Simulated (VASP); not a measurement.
Input of a VASP 6.6.1 run:

File run.py:

```python
from ase.calculators.vasp import Vasp
from ase.dft.bandgap import bandgap
from ase.io import read

atoms = read('POSCAR')
calc = Vasp(
    directory='calc',
    xc='scan',
    pp='PBE',
    setups='recommended',
    prec='Accurate',
    encut=600,
    ediff=1e-07,
    ismear=0,
    sigma=0.1,
    lreal=False,
    lasph=False,
    nelm=100,
    algo='Normal',
    isif=2,
    lwave=False,
    lcharg=True,
    lmixtau=True,
    ivdw=202,
    lelf=True,
    lvhar=True,
    kpts=[10, 10, 2],
    gamma=True,
    nbands=28,
)
atoms.calc = calc

print('energy (eV):', atoms.get_potential_energy())
print('free energy (eV):', atoms.get_potential_energy(force_consistent=True))
print('forces (eV/A):')
print(atoms.get_forces())
print('stress (eV/A^3, Voigt):', atoms.get_stress())
print('Fermi level (eV):', calc.get_fermi_level())
gap, top, bottom = bandgap(calc)
print('band gap (eV):', gap, 'from (spin, k, band)', top, 'to', bottom)
```

The input POSCAR:

```
MgZn2
1.0
    2.9478741982      0.0000000000      0.0000000000
   -1.4739370991      2.5529339428      0.0000000000
    0.0000000000      0.0000000000     13.8510210000
Zn Mg
4 2
Direct
    0.6643250000      0.3324590000      0.1560990000
    0.6648440000      0.3312310000      0.5002050000
    0.6664190000      0.3388240000      0.8443940000
   -0.0029750000     -0.0034100000      0.0010790000
   -0.0003690000      0.0037220000      0.3285930000
   -0.0024290000     -0.0039370000      0.6707420000
```

Potentials or basis: VASP PAW PBE potentials, release 64 (Zn, Mg).

Run with:

```bash
$ python run.py
```

Q: What does it give for the Hirshfeld charges?

A: Zn +0.00, -0.00, +0.01; Mg -0.00 e.

Q: Estimate the band gap on the k mesh.

A: None (metal or under the smearing width).

Forces in eV/Å, atoms in the order of the input:
```
Zn   0.072  0.028 -0.009
Zn   0.018  0.069 -0.031
Zn  -0.030 -0.042  0.047
Zn  -0.024 -0.027 -0.082
Mg  -0.015 -0.026  0.086
Mg  -0.021 -0.003 -0.012
```

Caveat: the PAW data sets were made with another functional, which shifts forces and pressure a little.

Time and hardware: the VASP run behind this (6 atoms in its input) took 46 min of wall time on one MPI rank of Intel Xeon Platinum 8488C (Sapphire Rapids). The host was shared, so the time is rough.
